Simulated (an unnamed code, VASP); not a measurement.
**CaF2 (Fluorite) in two plane-wave programs**

Wanted: the spread between two codes on one cell, functional and k mesh. The cell is taken from a series of VASP runs on this material, whose earlier steps may have relaxed, scaled or displaced it; both programs get it as it stands.

Program: the unnamed code. Level of theory: plane waves, with VASP 6.6.1 beside it; relaxation of cell and atoms at PBE with D3(BJ). Results are calculated unless marked as measured.

### 1. Set-up

The structure is cubic, space group Fm-3m (No. 225). The conventional cell has a = 5.475 Å, b = 5.475 Å, c = 5.475 Å, α = 90.00°, β = 90.00°, γ = 90.00°. Nearest to Ca lie 8 F at 2.37 Å. F has 4 Ca at 2.37 Å nearest. Farther neighbours and most contacts between anions are not listed.

### 2. VASP: relaxation of cell and atoms, PBE with D3(BJ)

The relaxed volume is the usual yardstick between codes: its relative difference is about their pressure difference at one cell divided by the bulk modulus.

Lines of VASP's logs that name or quote its potential files are left out.

Input file INCAR:

```
SYSTEM = CaF2
PREC = Accurate
ENCUT = 520
EDIFF = 1E-06
NELM = 100
ISMEAR = 0
SIGMA = 0.03
LREAL = .FALSE.
ALGO = Normal
GGA = PE
IVDW = 12
NBANDS = 18
LORBIT = 11
LWAVE = .FALSE.
LCHARG = .FALSE.
KPAR = 8
IBRION = 2
NSW = 50
ISIF = 3
EDIFFG = -0.006
```

Input file POSCAR:

```
CaF2
1.0
    0.0000000000      2.7372930601      2.7372930601
    2.7372930601      0.0000000000      2.7372930601
    2.7372930601      2.7372930601      0.0000000000
Ca F
1 2
Direct
    0.0000000000      0.0000000000      0.0000000000
    0.7500000000      0.7500000000      0.7500000000
    0.2500000000      0.2500000000      0.2500000000
```

Input file KPOINTS:

```
Automatic mesh
0
Gamma
8 8 8
0 0 0
```

The projector-augmented-wave data sets are Ca_sv and F (PBE family, release 64).

Run with:

```console
> mpirun -np 8 vasp_std
```

Numbers of over 12 decimals in the logs are rounded to 6 here.

The program printed:

```text
[banner, memory and clock lines left out]
running    8 mpi-ranks, on    1 nodes
 distrk:  each k-point on    1 cores,    8 groups
 distr:  one band on    1 cores,    1 groups

 POSCAR found type information on POSCAR CaF
 POSCAR found :  2 types and       3 ions
|                                                                             |
|           W    W    AA    RRRRR   N    N  II  N    N   GGGG   !!!           |
|           W    W   A  A   R    R  NN   N  II  NN   N  G    G  !!!           |
|           W    W  A    A  R    R  N N  N  II  N N  N  G       !!!           |
|           W WW W  AAAAAA  RRRRR   N  N N  II  N  N N  G  GGG   !            |
|           WW  WW  A    A  R   R   N   NN  II  N   NN  G    G                |
|           W    W  A    A  R    R  N    N  II  N    N   GGGG   !!!           |
|                                                                             |
|     For optimal performance we recommend to set                             |
|       NCORE = 2 up to number-of-cores-per-socket                            |
|     NCORE specifies how many cores store one orbital (NPAR=cpu/NCORE).      |
|     This setting can greatly improve the performance of VASP for DFT.       |
|     The default, NCORE=1 might be grossly inefficient on modern             |
|     multi-core architectures or massively parallel machines. Do your        |
|     Unfortunately you need to use the default for GW and RPA                |
|     calculations (for HF NCORE is supported but not extensively tested      |
|     yet).                                                                   |
|                                                                             |

 LDA part: xc-table for (Slater+PW92), standard interpolation
 POSCAR, INCAR and KPOINTS ok, starting setup
 FFT: planning ... GRIDC
 FFT: planning ... GRID_SOFT
 FFT: planning ... GRID
 WAVECAR not read
 entering main loop
       N       E                     dE             d eps       ncg     rms          rms(c)
DAV:   1     0.218346705918E+03    0.21835E+03   -0.13827E+04  1044   0.136E+03
DAV:   2    -0.802785243419E+01   -0.22637E+03   -0.21841E+03  1288   0.362E+02
DAV:   3    -0.182505154605E+02   -0.10223E+02   -0.10186E+02  1148   0.826E+01
DAV:   4    -0.186357388218E+02   -0.38522E+00   -0.38488E+00  1742   0.124E+01
DAV:   5    -0.186387015995E+02   -0.29628E-02   -0.29627E-02  1192   0.120E+00    0.802E+00
DAV:   6    -0.173077629605E+02    0.13309E+01   -0.60809E+00  1082   0.170E+01    0.306E+00
DAV:   7    -0.173099866707E+02   -0.22237E-02   -0.15125E-01  1264   0.359E+00    0.170E+00
DAV:   8    -0.173290313301E+02   -0.19045E-01   -0.38514E-02  1220   0.215E+00    0.185E-01
DAV:   9    -0.173325133480E+02   -0.34820E-02   -0.78744E-03  1282   0.641E-01    0.138E-01
DAV:  10    -0.173332604665E+02   -0.74712E-03   -0.14118E-03  1126   0.299E-01    0.178E-02
DAV:  11    -0.173332831620E+02   -0.22696E-04   -0.59279E-05  1436   0.652E-02    0.115E-02
DAV:  12    -0.173332890372E+02   -0.58752E-05   -0.15209E-05  1298   0.368E-02    0.421E-03
DAV:  13    -0.173332888960E+02    0.14128E-06   -0.44620E-06  1274   0.174E-02
   1 F= -.17799660E+02 E0= -.17799660E+02  d E =-.177997E+02
 curvature:   0.00 expect dE= 0.000E+00 dE for cont linesearch  0.000E+00
 trial: gam= 0.00000 g(F)=  0.576E-48 g(S)=  0.332E-04 ort = 0.000E+00 (trialstep = 0.100E+01)
 search vector abs. value=  0.332E-04
 bond charge predicted
       N       E                     dE             d eps       ncg     rms          rms(c)
DAV:   1    -0.173342299990E+02   -0.94096E-03   -0.78187E-03  1206   0.837E-01    0.145E-01
DAV:   2    -0.173339102520E+02    0.31975E-03   -0.14277E-03  1132   0.290E-01    0.371E-02
DAV:   3    -0.173338801326E+02    0.30119E-04   -0.58503E-05  1492   0.883E-02    0.154E-02
DAV:   4    -0.173338752227E+02    0.49098E-05   -0.31708E-05  1618   0.418E-02    0.520E-03
DAV:   5    -0.173338752399E+02   -0.17199E-07   -0.42070E-07   666   0.642E-03
   2 F= -.17799651E+02 E0= -.17799651E+02  d E =0.926060E-05
 trial-energy change:    0.000009  1 .order   -0.000006   -0.000033    0.000020
 step:   0.6205(harm=  0.6205)  dis= 0.00000  next Energy=   -17.799670 (dE=-0.103E-04)
 reached required accuracy - stopping structural energy minimisation
```

Parts of OUTCAR (step 2):

```text
ion  position               nearest neighbor table
   1  0.000  0.000  0.000-   2 2.37   2 2.37   2 2.37   3 2.37   3 2.37   3 2.37   3 2.37   2 2.37

  LATTYP: Found a face centered cubic cell.
 ALAT       =     5.4745861202

 Subroutine GETGRP returns: Found 48 space group operations
 (whereof 48 operations were pure point group operations)

The static configuration has the point symmetry O_h .

 Found     29 irreducible k-points:

   k-points           NKPTS =     29   k-points in BZ     NKDIM =     29   number of bands    NBANDS=     18

   dimension x,y,z NGX =    30 NGY =   30 NGZ =   30
   dimension x,y,z NGXF=    60 NGYF=   60 NGZF=   60

   ENCUT  =  520.0 eV  38.22 Ry    6.18 a.u.   7.20  7.20  7.20*2*pi/ulx,y,z

   NELECT =      24.0000    total number of electrons

 k-points in reciprocal lattice and weights: Automatic mesh
   0.00000000  0.00000000  0.00000000       0.002
   0.12500000  0.00000000  0.00000000       0.016
   0.25000000  0.00000000  0.00000000       0.016
   0.37500000  0.00000000  0.00000000       0.016
   0.50000000  0.00000000  0.00000000       0.008
   0.12500000  0.12500000  0.00000000       0.012
   0.25000000  0.12500000  0.00000000       0.047
   0.37500000  0.12500000  0.00000000       0.047
   0.50000000  0.12500000  0.00000000       0.047
[...]
-0.37500000  0.50000000  0.12500000       0.023
  -0.25000000  0.50000000  0.25000000       0.012

 Edisp (eV)   -0.46637

 average (electrostatic) potential at core
       1 -45.9154       2 -76.8760       3 -76.8760

 E-fermi :  -0.7416

 k-point     1 :       0.0000    0.0000    0.0000
  band No.  band energies     occupation
    ...
      8      -3.0956      2.00000
      9      -3.0956      2.00000
     10      -1.2663      2.00000
     11      -1.2663      2.00000
     12      -1.2663      2.00000
     13       6.2173      0.00000
     14       8.1208      0.00000
     15       8.1208      0.00000
     16      10.1509      0.00000
     17      10.1509      0.00000
    ...

 k-point     2 :       0.1250    0.0000    0.0000
  band No.  band energies     occupation
    ...
      8      -3.0263      2.00000
      9      -2.9707      2.00000
     10      -1.4454      2.00000
     11      -1.3369      2.00000
     12      -1.3369      2.00000
     13       6.6154      0.00000
     14       8.1527      0.00000
     15       8.1527      0.00000
     16      10.0033      0.00000
     17      10.1119      0.00000
    ...

 k-point     3 :       0.2500    0.0000    0.0000
  band No.  band energies     occupation
    ...
      8      -2.8442      2.00000
      9      -2.6745      2.00000
     10      -1.8211      2.00000
     11      -1.5170      2.00000
     12      -1.5169      2.00000
     13       7.5196      0.00000
     14       8.2287      0.00000
     15       8.2287      0.00000
     16       9.7685      0.00000
     17      10.0178      0.00000
    ...

 Edisp (eV)   -0.46578

  Total      -0.01604    -0.01604    -0.01604     0.00000     0.00000    -0.00000
  in kB      -0.62569    -0.62569    -0.62569     0.00000     0.00000    -0.00000
  external pressure =       -0.63 kB  Pullay stress =        0.00 kB

  energy-cutoff  :      520.00
  volume of cell :       41.07
      direct lattice vectors                 reciprocal lattice vectors
     0.000000000  2.738447620  2.738447620    -0.182585198  0.182585198  0.182585198
     2.738447620  0.000000000  2.738447620     0.182585198 -0.182585198  0.182585198
     2.738447620  2.738447620  0.000000000     0.182585198  0.182585198 -0.182585198

 POSITION                                       TOTAL-FORCE (eV/Angst)
 -----------------------------------------------------------------------------------
      5.47690      2.73845      2.73845         0.000000      0.000000      0.000000
      4.10767      4.10767      4.10767         0.000000     -0.000000      0.000000
      1.36922      1.36922      1.36922        -0.000000     -0.000000     -0.000000
 -----------------------------------------------------------------------------------
    total drift:                                0.000000     -0.000000      0.000000

  FREE ENERGIE OF THE ION-ELECTRON SYSTEM (eV)
  ---------------------------------------------------
  free  energy   TOTEN  =       -17.7996507414 eV

  energy  without entropy=      -17.7996507414  energy(sigma->0) =      -17.79965074

 reached required accuracy - stopping structural energy minimisation

 total charge
# of ion       s       p       d       tot
------------------------------------------
    1        2.020   5.869   0.212   8.102
    2        1.733   4.389   0.000   6.122
    3        1.733   4.389   0.000   6.122
--------------------------------------------------
tot          5.487  14.647   0.212  20.347

[... 3 further parts left out ...]
```

The run keeps the 48 symmetry operations of its start, so it cannot find a distortion of lower symmetry.

### 3. The unnamed code: relaxation of cell and atoms, PBE with D3(BJ)

The unnamed code runs on its default PAW (the set named soft_2) files.

The same cell, functional, mesh and smearing now go to the unnamed code, which takes its cutoff from its data sets.

Input file input.yaml:

```yaml
crystal:
  lattice:
    - [0.0, 2.7372930601, 2.7372930601]
    - [2.7372930601, 0.0, 2.7372930601]
    - [2.7372930601, 2.7372930601, 0.0]
  atoms:
    - { symbol: Ca, position: [0.0, 0.0, 0.0] }
    - { symbol: F, position: [0.75, 0.75, 0.75] }
    - { symbol: F, position: [0.25, 0.25, 0.25] }
hamiltonian:
  xc: pbe
  pseudopotentials: { kind: paw }
  dispersion: d3bj
kpoints:
  mp_grid: { grid: [8, 8, 8] }
scf:
  occupations: { method: gaussian, width: 0.03 }
relax:
  f_tol: 0.01
  max_steps: 60
  cell: { stress_tol: 0.05 }
output:
  forces: true
  stress: true
```

Run with:

```console
> dft run input.yaml --threads 4 --pin off --max-ram 9216MiB --backend cpu --events-out ev --progress --plain --runs-dir out
```

The program printed:

```text
Engine: dft, aarch64-unknown-linux-gnu
Pseudopotentials: kind: paw
Pseudopotential: Ca, paw, valence charge 10, recommended cutoff 420 eV (normal), Ca.paw
Pseudopotential: F, paw, valence charge 7, recommended cutoff 420 eV (normal), F.paw
Functional definition: PBE
  parameter kappa = 0.804
  parameter beta = 0.066725
  exchange = pbe_x(kappa = kappa, mu = beta*pi^2/3)
  correlation = pbe_c(beta = beta)
Crystal: 3 atoms, lattice volume = 41.020 Å³
Basis set: ecut = 420 eV, 821 PW (Γ), exchange–correlation on 54×54×54 points (8 copies of the dense FFT grid, shifted against one another)
Bands: 16, of which v1, the nominal top of the filled ones, is band 12 counted from 1 (11 counted from 0)
Symmetry: 48 space group operations
Space group: Fm-3m (ITA 225), of the structure as read, at distance tolerance 3.4e-5 Å
k-points: 29 of 512
Non-local potential: Ca, projectors of the file, l = 0: 3, l = 1: 2, l = 2: 2
Non-local potential: F, projectors of the file, l = 0: 2, l = 1: 2, l = 2: 1
PAW form: soft (Blöchl's): semilocal exchange-correlation on the pseudo side does not see the compensation charge
PAW one-centre angular grid: Ca, 110 points (default); XC on 64 Gauss nodes
PAW one-centre angular grid: F, 110 points (default); XC on 64 Gauss nodes
Initial density: superposition of atomic densities (neutral atoms: chi_scale 0, normalization atom), corrected by the library's trained network
Initial wavefunctions: pseudopotential atomic-orbital guess
Functional: x = pbe(κ = 0.804, μ = 0.219515), c = pbe(β = 0.066725)
SCF iter   1: F=—  HF=-3440.273328 eV  |F-HF|=—  |Δ(HF+E_count)|=         —  Δρ=8.88e-4  dr2=2.02e-4  ethr=1.77e-3  ⟨swp⟩=7.2  Hψ=2897  notcnv=0
preconditioner: auto → none  [insulator: Δε(μ)=7.264 eV  Ē_g=18.389 eV  σ=0.030 eV  W_gap=1.00  n_scr=14 (ndim 8)  ℏωp=27.2 eV  f_vac=0.121  D(μ)=0.00/eV (n_scr^D=0)  ε∞_Penn≈3.2]
SCF iter   2: F=—  HF=-3440.273692 eV  |F-HF|=—  |Δ(HF+E_count)|=   3.64e-4  Δρ=1.16e-3  dr2=3.99e-4  ethr=8.43e-7  ⟨swp⟩=2.2  Hψ=1072  notcnv=0
SCF iter   3: F=—  HF=-3440.273620 eV  |F-HF|=—  |Δ(HF+E_count)|=   7.24e-5  Δρ=4.03e-4  dr2=5.41e-5  ethr=8.43e-7  ⟨swp⟩=2.0  Hψ=638  notcnv=0
SCF iter   4: F=—  HF=-3440.273377 eV  |F-HF|=—  |Δ(HF+E_count)|=   2.43e-4  Δρ=6.44e-5  dr2=8.94e-7  ethr=2.25e-7  ⟨swp⟩=2.0  Hψ=722  notcnv=0
SCF iter   5: F=—  HF=-3440.273380 eV  |F-HF|=—  |Δ(HF+E_count)|=   3.48e-6  Δρ=2.35e-5  dr2=1.52e-7  ethr=3.73e-9  ⟨swp⟩=2.0  Hψ=812  notcnv=0
SCF iter   6: F=-3440.273380 eV  HF=-3440.273380 eV  |F-HF|=2.19e-8  |Δ(HF+E_count)|=   1.77e-8  Δρ=9.21e-6  dr2=2.76e-8  ethr=4.17e-10  ⟨swp⟩=4.0  Hψ=1408  notcnv=0
SCF 1 converged in 6 iterations: F = -3440.273380 eV  dr2 = 2.76e-8
  greatest PAW one-centre occupation: 0.995 electrons in one spin orbital (limit 2), on the Ca atom at site 0 (counted from 0), in its partial waves of l = 0
relax step   1: F+E_penalty+E_count = -3440.27338002 eV  Δ(F+E_penalty+E_count) = +0.000e0 eV  max|allowed force component| = 4.626e-18 eV/Å  Δτ_max = 0.0000 Å  P = -0.229 GPa  Ω = 41.020 Å³  (6 SCF iters, dr2 threshold 1.00e-7 eV, accepted)
[...]
relax step   2: F+E_penalty+E_count = -3440.27378793 eV  Δ(F+E_penalty+E_count) = -4.079e-4 eV  max|allowed force component| = 2.583e-17 eV/Å  Δτ_max = 0.0000 Å  P = -0.023 GPa  Ω = 40.925 Å³  energy of the carried Pulay correction = +3.333e-4 eV  (4 SCF iters, dr2 threshold 1.31e-7 eV, accepted)
[...]
relax step   3: F+E_penalty+E_count = -3440.27336570 eV  Δ(F+E_penalty+E_count) = +4.222e-4 eV  max|allowed force component| = 2.429e-17 eV/Å  Δτ_max = 0.0000 Å  P = -0.041 GPa  Ω = 40.925 Å³  stress off target by 4.12e-2 GPa  SCF on the basis re-selected at this cell (its energy is not comparable with the rows above)  (6 SCF iters)
basis re-selected at this cell: Δ(F+E_penalty+E_count) = +4.222e-4 eV, ΔP = -0.019 GPa vs the last step (what re-selecting the basis moved, of the pressure what is left beyond the Pulay correction that the steps carried, after the strain that the cell walked since its last selection, with what the two solves' SCF thresholds leave and, on support functions, any second-order correction that the steps lacked; it is no m [...]
SCF converged after 6 iterations
Free energy (F): -3440.273366 eV
Harris-Foulkes:  -3440.273366 eV  (|F-HF|=2.23e-11)
Internal energy: -3440.273366 eV  (E = F + TS)
E sigma→0 (E₀):  -3440.273366 eV
Fermi energy:    6.919149 eV
--- Per-component energies (eV) ---
  E_band       = -187.598173
  E_kinetic    = 693.852308
  E_local      = -1792.430939  (includes V_loc(G=0)·N_el)
  E_nonlocal   = 210.116329
  E_hartree    = 638.136902
  E_xc         = -299.017993
  E_vxc        = -378.568647  (∫ρ·V_xc dr)
  E_paw        = -1259.570286  (= ΣΔE_a)
  E_vpaw       = -196.845114  (= ΣTr[D̂ρ^β])
  E_aug_tail   = 0.004101  (compensation charges beyond the density's cutoff)
  E_ewald      = -1630.896197
  E_disp       = -0.467591  (pairwise vdW)
  E_smearing   = -0.000000  (= −TS)
  E_closure    = -0.000000  (closes the sum)
  Σ components = -3440.273366   (vs F -3440.273366, Δ=0.00e0)
--- Forces (eV/Å), atoms counted from 1 ---
  atom   1  Ca    -0.00000000     0.00000000    -0.00000000
  atom   2  F     -0.00000000    -0.00000000    -0.00000000
  atom   3  F      0.00000000     0.00000000     0.00000000
  max |Σ_I F_I| component: 6.94e-18 eV/Å
--- Stress (GPa, compression-positive) ---
       -0.041185      -0.000000      -0.000000
       -0.000000      -0.041185       0.000000
       -0.000000       0.000000      -0.041185
  P = ⅓ Tr σ = -0.0412 GPa (-0.412 kbar)
--- Relaxed structure (2 steps of the walk, 2 accepted, 1 SCFs on fresh bases) ---
  F+E_penalty+E_count = -3440.27336570 eV   max|allowed force component| = 2.429e-17 eV/Å   (the final SCF, on the basis selected at the relaxed cell)
  cell:  # Å, volume = 40.9248 Å³
    - [0, 2.735177, 2.735177]
    - [2.735177, 0, 2.735177]
    - [2.735177, 2.735177, 0]
  atoms:
    - { symbol: Ca, position: [0, 0, 0] }
    - { symbol: F, position: [0.750000, 0.750000, 0.750000] }
    - { symbol: F, position: [0.25, 0.25, 0.25] }
```

The job ended after 1.9 s (4 threads of Arm Neoverse N1, shared host; peak memory 0.27 GiB).

### 4. Side by side

Known differences besides the potentials themselves: both relaxations stop at a tolerance, which leaves soft axes loose, and VASP keeps its plane-wave basis; the cutoff is 420 eV in the unnamed code and 520 eV in VASP; VASP leaves aspherical gradient terms in its spheres out (LASPH is not set), the unnamed code keeps them; the unnamed code adds a Pulay correction to the stress that steers its cell, VASP none. Total energies have different zeros and are not compared.

Compared:

```
                                         quantity  unnamed  VASP  difference
                                      volume (Å³)   40.92  41.07     -0.36 %
edge a after relaxation, in the typed setting (Å)   3.868  3.873     -0.12 %
```

The walks stopped with -0.04 GPa left in the unnamed code and -0.06 GPa in VASP; each walk ends within a tolerance, so the volume difference is uncertain by about these residues over the bulk modulus, most in soft cells.

### 5. Results

| Property | Result |
| --- | --- |
| difference in volume (relaxation of cell and atoms, PBE with D3(BJ)) | -0.36 % |

The difference in volume is -0.36 % (relaxation of cell and atoms, PBE with D3(BJ)), within the 1.2 % picked in this series as the mark of a large difference, as far as the stopping tolerances let one tell. How closely two codes agree says nothing of how well the functional describes the real material.

[Lines on the potential files, build, host, timing and source positions are cut from VASP's logs without a mark.]

[Logs are printed without paths, hosts, clocks, repeated set-up lines and the standing remarks that a program may print on its own settings, such as how far it seeks lower states.]

[Hosts, paths, dates, database ids (printed as entryN), source tags and the programs' standing remarks are cut or masked in the printed files.]
